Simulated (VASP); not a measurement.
# NaBeH3 (Pm-3m) in VASP: settings compared

NaBeH3 is run at these levels: BLYP, LDA, PBEsol; tasks: single point.

All numbers are computed with VASP 6.6.1; they aren't measurements. Logs are shortened: lines on timing, memory, paths and dates and some standing lists are left out, and cuts for length are marked.

**1. The cell of the first run**

It takes space group Pm-3m (No. 221, cubic). The conventional cell has a = 3.343 Å, b = 3.343 Å, c = 3.343 Å, α = 90.00°, β = 90.00°, γ = 90.00°. Within 3.1 Å of Na (site symmetry m-3m) lie 12 H at 2.36 Å and 8 Be at 2.90 Å. Within 2.2 Å of Be (site symmetry m-3m) lie 6 H at 1.67 Å. H (site symmetry 4/mmm) has 2 Be at 1.67 Å within 2.2 Å.

**2. Single point, BLYP**

File INCAR:

```
SYSTEM = NaBeH3
  PREC = Accurate
  ENCUT = 520
  EDIFF = 1E-7
  ISMEAR = 0
  SIGMA = 0.01
  LREAL = .False.
  LASPH = .True.
  NELM = 100
  ALGO = Normal
  ISIF = 2
  LWAVE = .False.
  LCHARG = .False.
  GGA = B5
  ALDAX = 1.0
  AGGAX = 1.0
  AGGAC = 1.0
  ALDAC = 0.0
  NBANDS = 14
```

File KPOINTS:

```
regular mesh
0
Gamma
  3 3 3
  0 0 0
```

File POSCAR:

```
NaBeH3
1.0
    3.3428900000      0.0000000000      0.0000000000
    0.0000000000      3.3428900000      0.0000000000
    0.0000000000      0.0000000000      3.3428900000
Na Be H
1 1 3
Direct
    0.5000000000      0.5000000000      0.5000000000
    0.0000000000      0.0000000000      0.0000000000
    0.5000000000      0.0000000000      0.0000000000
    0.0000000000      0.5000000000      0.0000000000
    0.0000000000      0.0000000000      0.5000000000
```

Potentials or basis: VASP PAW PBE potentials, release 64 (Na_pv, Be, H).

The run is started by

```
cat potpaw_PBE.64/Na_pv/POTCAR potpaw_PBE.64/Be/POTCAR potpaw_PBE.64/H/POTCAR > POTCAR
mpirun -np 1 vasp_std > vasp.out
```

OUTCAR:

```text
SYSTEM = NaBeH3
   PREC = Accurate
   ENCUT = 520
   EDIFF = 1E-7
   ISMEAR = 0
   LREAL = .False.
   LASPH = .True.
   NELM = 100
   ISIF = 2
   GGA = B5

 ion  position               nearest neighbor table
   1  0.500  0.500  0.500-
   2  0.000  0.000  0.000-
   3  0.500  0.000  0.000-
   4  0.000  0.500  0.000-
   5  0.000  0.000  0.500-

  LATTYP: Found a simple cubic cell.
 ALAT       =     3.3428900000

  Lattice vectors:

 A1 = (   3.3428900000,   0.0000000000,   0.0000000000)
 A2 = (   0.0000000000,   3.3428900000,   0.0000000000)
 A3 = (   0.0000000000,   0.0000000000,   3.3428900000)

Analysis of symmetry for initial positions (statically):
=====================================================================
 Subroutine PRICEL returns:
 Original cell was already a primitive cell.

 Routine SETGRP: Setting up the symmetry group for a
 simple cubic supercell.

 Subroutine GETGRP returns: Found 48 space group operations
[... 9 lines left out ...]

 Routine SETGRP: Setting up the symmetry group for a
 simple cubic supercell.

 Subroutine GETGRP returns: Found 48 space group operations
[... 11 lines left out ...]
                                     Primitive cell

  volume of cell :      37.3565

  direct lattice vectors                    reciprocal lattice vectors
     3.342890000  0.000000000  0.000000000     0.299142359  0.000000000  0.000000000
     0.000000000  3.342890000  0.000000000     0.000000000  0.299142359  0.000000000
     0.000000000  0.000000000  3.342890000     0.000000000  0.000000000  0.299142359

  length of vectors
     3.342890000  3.342890000  3.342890000     0.299142359  0.299142359  0.299142359

  position of ions in fractional coordinates (direct lattice)
     0.500000000  0.500000000  0.500000000
     0.000000000  0.000000000  0.000000000
     0.500000000  0.000000000  0.000000000
     0.000000000  0.500000000  0.000000000
     0.000000000  0.000000000  0.500000000

  ion indices of the primitive-cell ions
   primitive index   ion index
                 1           1
                 2           2
                 3           3
                 4           4
                 5           5

----------------------------------------------------------------------------------------

 KPOINTS: regular mesh

Automatic generation of k-mesh.
 Grid dimensions read from file:
 generate k-points for:    3    3    3

 Generating k-lattice:

  Cartesian coordinates                     Fractional coordinates (reciprocal lattice)
     0.099714120  0.000000000  0.000000000     0.333333333  0.000000000  0.000000000
     0.000000000  0.099714120  0.000000000     0.000000000  0.333333333  0.000000000
     0.000000000  0.000000000  0.099714120     0.000000000  0.000000000  0.333333333

  Length of vectors
     0.099714120  0.099714120  0.099714120

  Shift w.r.t. Gamma in fractional coordinates (k-lattice)
     0.000000000  0.000000000  0.000000000

 Subroutine IBZKPT returns following result:
 ===========================================

 Found      4 irreducible k-points:

 Following reciprocal coordinates:
            Coordinates               Weight
  0.000000  0.000000  0.000000      1.000000
  0.333333  0.000000  0.000000      6.000000
  0.333333  0.333333  0.000000     12.000000
  0.333333  0.333333  0.333333      8.000000
   k-points           NKPTS =      4   k-points in BZ     NKDIM =      4   number of bands    NBANDS=     14
   number of dos      NEDOS =    301   number of ions     NIONS =      5
   total plane-waves  NPLWV =  21952
   dimension x,y,z NGX =    28 NGY =   28 NGZ =   28
   dimension x,y,z NGXF=    56 NGYF=   56 NGZF=   56
   ions per type =               1   1   3
   NGX,Y,Z   is equivalent  to a cutoff of  13.92, 13.92, 13.92 a.u.
   NGXF,Y,Z  is equivalent  to a cutoff of  27.85, 27.85, 27.85 a.u.
 SYSTEM =  NaBeH3
   PREC   = accura    normal or accurate (medium, high low for compatibility)
   ISTART =      0    job   : 0-new  1-cont  2-samecut
   ICHARG =      2    charge: 1-file 2-atom 10-const
   ISPIN  =      1    spin polarized calculation?
   LNONCOLLINEAR =      F non collinear calculations
   LSORBIT =      F    spin-orbit coupling
   LASPH  =      T    aspherical Exc in radial PAW
   ENCUT  =  520.0 eV  38.22 Ry    6.18 a.u.   6.22  6.22  6.22*2*pi/ulx,y,z
   NELM   =    100;   NELMIN=  2; NELMDL= -5     # of ELM steps
   EDIFF  = 0.1E-06   stopping-criterion for ELM
   LREAL  =      F    real-space projection
   EDIFFG = 0.1E-05   stopping-criterion for IOM
   NSW    =      0    number of steps for IOM
   IBRION =     -1    ionic relax: 0-MD 1-quasi-New 2-CG
   NFREE  =      0    steps in history (QN), initial steepest desc. (CG)
   ISIF   =      2    stress and relaxation
   ISYM   =      2    0-nonsym 1-usesym 2-fastsym
   POTIM  = 0.5000    time-step for ionic-motion
   TEBEG  =    0.0;   TEEND  =   0.0 temperature during run
   PSTRESS=    0.0 pullay stress
   NELECT =      12.0000    total number of electrons
   NUPDOWN=      -1.0000    fix difference up-down
   EMIN   =  10.00;   EMAX   =-10.00  energy-range for DOS
   EFERMI =   0.00;   METHOD = LEGACY
   ISMEAR =     0;   SIGMA  =   0.01  broadening in eV -4-tet -1-fermi 0-gaus
   EFERMI_NEDOS =   21; number of points for ismear=-14 and -15
   IALGO  =     38    algorithm
   IMIX   =      4    mixing-type and parameters
     AMIX     =   0.40;   BMIX     =  1.00
     AMIX_MAG =   1.60;   BMIX_MAG =  1.00
  volume/ion in A,a.u.               =       7.47        50.42
  Fermi-wavevector in a.u.,A,eV,Ry     =   1.121192  2.118745 17.103483  1.257071
  Thomas-Fermi vector in A             =   2.257843
   LORBIT       =      0    0 simple, 1 ext, 2 COOP (PROOUT), +10 PAW based schemes
   GGA     = B5    functional components
   LHFCALC =     F    Hartree Fock is set to
   AEXX    =    0.0000 exact exchange contribution
   IVDW    =     0    specifies the selected vdW correction
   LEPSILON=     F    determine dielectric tensor
   LRPA    =     F    only Hartree local field effects (RPA)
 non-spin polarized calculation
 Gauss-broadening in eV      SIGMA  =   0.01
  energy-cutoff  :      520.00
  volume of cell :       37.36
 maximum number of plane-waves:      1021
 NGX is ok and might be reduce to    28
   NGX = 13   NGY = 13   NGZ = 13

 number of electron      11.9999995 magnetization

 Free energy of the ion-electron system (eV)
  ---------------------------------------------------
  ext. energy  EPLUGINS =         0.00000000
  ---------------------------------------------------
  free energy    TOTEN  =       -14.67104273 eV

  energy without entropy =      -14.67104273  energy(sigma->0) =      -14.67104273

 E-fermi :   2.6850     XC(G=0):  -8.8100

 val. band max:        2.6153748099   @ k =   0.3333   0.0000   0.0000
 cond. band min:       5.0006723876   @ k =   0.3333   0.3333   0.3333
 fundamental gap:      2.3852975777
 Fermi energy:         2.6850415761

 k-point     1 :       0.0000    0.0000    0.0000
  band No.  band energies     occupation
      1     -21.2381      2.00000
      2     -21.2381      2.00000
      3     -21.2381      2.00000
      4      -6.6025      2.00000
      5       2.1761      2.00000
      6       2.1761      2.00000
      7       6.3627      0.00000
      8       6.3627      0.00000
      9       6.3627      0.00000
     10      12.8746      0.00000
     11      18.2995      0.00000
     12      18.2995      0.00000
     13      19.1699      0.00000
     14      19.1699      0.00000

 k-point     2 :       0.3333    0.0000    0.0000
  band No.  band energies     occupation
      1     -21.2921      2.00000
      2     -21.2332      2.00000
      3     -21.2332      2.00000
      4      -5.4067      2.00000
      5      -1.6324      2.00000
      6       2.6154      2.00000
      7       7.0230      0.00000
      8       7.0230      0.00000
      9      10.2391      0.00000
     10      13.8170      0.00000
     11      13.9266      0.00000
     12      14.8381      0.00000
     13      14.8381      0.00000
     14      16.2945      0.00000

 k-point     3 :       0.3333    0.3333    0.0000
  band No.  band energies     occupation
      1     -21.2846      2.00000
      2     -21.2815      2.00000
      3     -21.2286      2.00000
      4      -4.3214      2.00000
      5      -1.4794      2.00000
      6      -0.2135      2.00000
      7       7.6018      0.00000
      8       7.7802      0.00000
      9       9.4213      0.00000
     10      13.4013      0.00000
     11      14.0975      0.00000
     12      15.4705      0.00000
     13      15.4708      0.00000
     14      15.6394      0.00000

 k-point     4 :       0.3333    0.3333    0.3333
  band No.  band energies     occupation
      1     -21.2775      2.00000
      2     -21.2731      2.00000
      3     -21.2731      2.00000
      4      -3.3844      2.00000
      5      -1.0664      2.00000
      6      -1.0664      2.00000
      7       5.0007      0.00000
      8       8.6799      0.00000
      9       9.1037      0.00000
     10       9.1037      0.00000
     11      15.3819      0.00000
     12      15.3819      0.00000
     13      16.3984      0.00000
     14      19.0137      0.00000

------------------------ aborting loop because EDIFF is reached ----------------------------------------

  FORCE on cell =-STRESS in cart. coord.  units (eV):
  Direction    XX          YY          ZZ          XY          YZ          ZX
  --------------------------------------------------------------------------------------
  -------------------------------------------------------------------------------------
  Total        0.3712083      0.3712083      0.3712083      0.0000000     -0.0000000     -0.0000000
  in kB       15.9206949     15.9206949     15.9206949      0.0000000     -0.0000000     -0.0000000
  external PRESSURE =      15.9206949 kB  Pullay stress =       0.0000000 kB

 VOLUME and BASIS-vectors are now :
 -----------------------------------------------------------------------------
  energy-cutoff  :      520.00
  volume of cell :       37.36
      direct lattice vectors                 reciprocal lattice vectors
     3.342890000  0.000000000  0.000000000     0.299142359  0.000000000  0.000000000
     0.000000000  3.342890000  0.000000000     0.000000000  0.299142359  0.000000000
     0.000000000  0.000000000  3.342890000     0.000000000  0.000000000  0.299142359

 POSITION                                       TOTAL-FORCE (eV/Angst)
 -----------------------------------------------------------------------------------
      1.67145      1.67145      1.67145         0.000000      0.000000      0.000000
      0.00000      0.00000      0.00000         0.000000      0.000000      0.000000
      1.67145      0.00000      0.00000         0.000000      0.000000      0.000000
      0.00000      1.67145      0.00000         0.000000      0.000000      0.000000
      0.00000      0.00000      1.67145         0.000000      0.000000      0.000000
 -----------------------------------------------------------------------------------
    total drift:                                0.000000      0.000000      0.000000

  FREE ENERGIE OF THE ION-ELECTRON SYSTEM (eV)
  ---------------------------------------------------
  free  energy   TOTEN  =       -14.6710427338 eV

  energy  without entropy=      -14.6710427338  energy(sigma->0) =      -14.67104273
```

Run time: 18 s. Hardware: 1 thread of Intel Xeon 6975P-C, shared host; peak memory 0.14 GiB.

Results:

| Property | Result |
| --- | --- |
| Free energy | -14.6710 eV |
| Pressure | 1.6 GPa |
| Band gap on the k mesh | 2.39 eV, indirect (least direct gap 4.19 eV) |

Caveat: the k points lie up to 0.63 Å⁻¹ apart; the PAW data sets were made with another functional, which shifts forces and pressure a little. A k mesh can miss the band edges.

**3. Single point, LDA**

File INCAR:

```
PREC = Accurate ; ENCUT = 520
EDIFF = 1E-6 ; ISMEAR = 0
SIGMA = 0.01 ; LREAL = False
LASPH = True ; NELM = 80
ALGO = Normal ; ISIF = 2
LWAVE = False ; LCHARG = True
LELF = True ; LVHAR = True
NBANDS = 14
```

File KPOINTS:

```
Automatic mesh
0
Gamma
  3 3 3
```

POSCAR is that of step 2.

Potentials or basis: VASP PAW LDA potentials, release 64 (Na_pv, Be, H).

The run is started by

```
cat potpaw_LDA.64/Na_pv/POTCAR potpaw_LDA.64/Be/POTCAR potpaw_LDA.64/H/POTCAR > POTCAR
mpirun -np 1 vasp_std > vasp.out
```

OUTCAR:

```text
PREC = Accurate
   ENCUT = 520
   EDIFF = 1E-6
   ISMEAR = 0
   LREAL = False
   LASPH = True
   NELM = 80
   ISIF = 2

 ion  position               nearest neighbor table
   1  0.500  0.500  0.500-
   2  0.000  0.000  0.000-
   3  0.500  0.000  0.000-
   4  0.000  0.500  0.000-
   5  0.000  0.000  0.500-

  LATTYP: Found a simple cubic cell.
 ALAT       =     3.3428900000

  Lattice vectors:

 A1 = (   3.3428900000,   0.0000000000,   0.0000000000)
 A2 = (   0.0000000000,   3.3428900000,   0.0000000000)
 A3 = (   0.0000000000,   0.0000000000,   3.3428900000)

Analysis of symmetry for initial positions (statically):
=====================================================================
 Subroutine PRICEL returns:
 Original cell was already a primitive cell.

 Routine SETGRP: Setting up the symmetry group for a
 simple cubic supercell.

 Subroutine GETGRP returns: Found 48 space group operations
[... 9 lines left out ...]

 Routine SETGRP: Setting up the symmetry group for a
[... 155 lines left out ...]
      7       5.5034      0.00000
      8       5.5034      0.00000
      9       5.5034      0.00000
     10      11.9826      0.00000
     11      17.1570      0.00000
     12      17.1570      0.00000
     13      18.3219      0.00000
     14      18.3219      0.00000
[... 37 lines left out ...]
      1     -21.3982      2.00000
      2     -21.3932      2.00000
      3     -21.3932      2.00000
      4      -3.8768      2.00000
      5      -1.4678      2.00000
      6      -1.4678      2.00000
      7       4.2005      0.00000
      8       7.7683      0.00000
      9       8.0295      0.00000
     10       8.0295      0.00000
     11      14.8440      0.00000
     12      14.8440      0.00000
     13      15.3542      0.00000
     14      18.3991      0.00000

------------------------ aborting loop because EDIFF is reached ----------------------------------------

  FORCE on cell =-STRESS in cart. coord.  units (eV):
  Direction    XX          YY          ZZ          XY          YZ          ZX
  --------------------------------------------------------------------------------------
  -------------------------------------------------------------------------------------
  Total       -0.5809281     -0.5809281     -0.5809281     -0.0000000      0.0000000     -0.0000000
  in kB      -24.9153356    -24.9153356    -24.9153356     -0.0000000      0.0000000     -0.0000000
  external PRESSURE =     -24.9153356 kB  Pullay stress =       0.0000000 kB

 VOLUME and BASIS-vectors are now :
 -----------------------------------------------------------------------------
  energy-cutoff  :      520.00
  volume of cell :       37.36
      direct lattice vectors                 reciprocal lattice vectors
     3.342890000  0.000000000  0.000000000     0.299142359  0.000000000  0.000000000
     0.000000000  3.342890000  0.000000000     0.000000000  0.299142359  0.000000000
     0.000000000  0.000000000  3.342890000     0.000000000  0.000000000  0.299142359

 POSITION                                       TOTAL-FORCE (eV/Angst)
 -----------------------------------------------------------------------------------
      1.67145      1.67145      1.67145         0.000000      0.000000      0.000000
      0.00000      0.00000      0.00000         0.000000      0.000000      0.000000
      1.67145      0.00000      0.00000         0.000000      0.000000      0.000000
      0.00000      1.67145      0.00000         0.000000      0.000000      0.000000
      0.00000      0.00000      1.67145         0.000000      0.000000      0.000000
 -----------------------------------------------------------------------------------
    total drift:                                0.000000      0.000000      0.000000

  FREE ENERGIE OF THE ION-ELECTRON SYSTEM (eV)
  ---------------------------------------------------
  free  energy   TOTEN  =       -16.5488445980 eV

  energy  without entropy=      -16.5488445980  energy(sigma->0) =      -16.54884460
```

OSZICAR:

```text
N       E                     dE             d eps       ncg     rms          rms(c)
DAV:   1     0.544736530300E+02    0.54474E+02   -0.64946E+03   112   0.921E+02
DAV:   2    -0.147862123430E+02   -0.69260E+02   -0.66633E+02   130   0.254E+02
DAV:   3    -0.173907379288E+02   -0.26045E+01   -0.25938E+01   148   0.426E+01
DAV:   4    -0.174086480474E+02   -0.17910E-01   -0.17909E-01   130   0.370E+00
DAV:   5    -0.174087762405E+02   -0.12819E-03   -0.12819E-03   148   0.306E-01    0.476E+00
DAV:   6    -0.168154801466E+02    0.59330E+00   -0.21763E-01   152   0.481E+00    0.254E+00
DAV:   7    -0.165507827934E+02    0.26470E+00   -0.36575E-01   160   0.453E+00    0.370E-01
DAV:   8    -0.165492337422E+02    0.15491E-02   -0.13430E-02   130   0.149E+00    0.947E-02
DAV:   9    -0.165488801581E+02    0.35358E-03   -0.97608E-04   144   0.443E-01    0.394E-02
DAV:  10    -0.165488451144E+02    0.35044E-04   -0.80624E-05   150   0.692E-02    0.735E-03
DAV:  11    -0.165488445980E+02    0.51634E-06   -0.17364E-06   124   0.144E-02
   1 F= -.16548845E+02 E0= -.16548845E+02  d E =-.364431E-77
```

stdout:

```text
POSCAR found type information on POSCAR NaBeH
 POSCAR found :  3 types and       5 ions
 scaLAPACK will be used
 LDA part: xc-table for (Slater(with rela. corr.)+CA(PZ))
 , standard interpolation
 POSCAR, INCAR and KPOINTS ok, starting setup
 FFT: planning ... GRIDC
 FFT: planning ... GRID_SOFT
 FFT: planning ... GRID
 WAVECAR not read
 entering main loop
```

Wall time 3.7 s (1 thread of Intel Xeon 6975P-C, shared host); peak memory 0.13 GiB.

Results:

```
Free energy            : -16.5488 eV
Pressure               : -2.5 GPa
Band gap on the k mesh : 1.72 eV, indirect (least direct gap 3.54 eV)
```

Caveat: the k points lie up to 0.63 Å⁻¹ apart.

**4. Single point, PBEsol**

File INCAR:

```
SYSTEM = NaBeH3
PREC = Accurate ; ENCUT = 520
EDIFF = 1E-7 ; ISMEAR = 0
SIGMA = 0.01 ; LREAL = .False.
LASPH = .True. ; NELM = 80
ALGO = Normal ; ISIF = 2
LWAVE = .False. ; LCHARG = .False.
GGA = PS ; NBANDS = 14
```

File KPOINTS:

```
Automatic mesh
0
Gamma
  3 3 3
  0 0 0
```

POSCAR is that of step 3.

Potentials or basis: VASP PAW PBE potentials, release 64 (Na_pv, Be, H).

The run is started by

```
cat potpaw_PBE.64/Na_pv/POTCAR potpaw_PBE.64/Be/POTCAR potpaw_PBE.64/H/POTCAR > POTCAR
mpirun -np 1 vasp_std > vasp.out
```

It took 5.8 s on 1 thread of Intel Xeon 6975P-C, shared host; peak memory 0.14 GiB.

Results (log left out):

- Free energy: -15.5540 eV
- Pressure: -0.1 GPa
- Band gap on the k mesh: 1.83 eV, indirect (least direct gap 3.69 eV)

Levels at points of the mesh, in eV from the valence-band top:
```tsv
k point	band 3	band 4	band 5	band 6	band 7	band 8	band 9	band 10
(0.00, 0.00, 0.00)	-23.58	-9.63	-0.51	-0.51	3.18	3.18	3.18	9.78
```

Caveat: the k points lie up to 0.63 Å⁻¹ apart; the PAW data sets were made with another functional, which shifts forces and pressure a little.

**5. Summary**

```tsv
level	potentials or basis	gap on the mesh (eV)	pressure (GPa)
BLYP	VASP PAW PBE potentials, release 64 (Na_pv, Be, H)	2.39	1.6
LDA	VASP PAW LDA potentials, release 64 (Na_pv, Be, H)	1.72	-2.5
PBEsol	VASP PAW PBE potentials, release 64 (Na_pv, Be, H)	1.83	-0.1
```

Alike in all rows: task single point; no spin polarisation; cell as given; k mesh 3 × 3 × 3; cutoff (eV) 520; smearing gaussian 0.01 eV.

Caveats: all runs use coarse meshes; the PAW data sets were made with another functional, which shifts forces and pressure a little (some runs).

Total energies depend on the potentials used, so only differences within one code and one set of settings carry meaning.
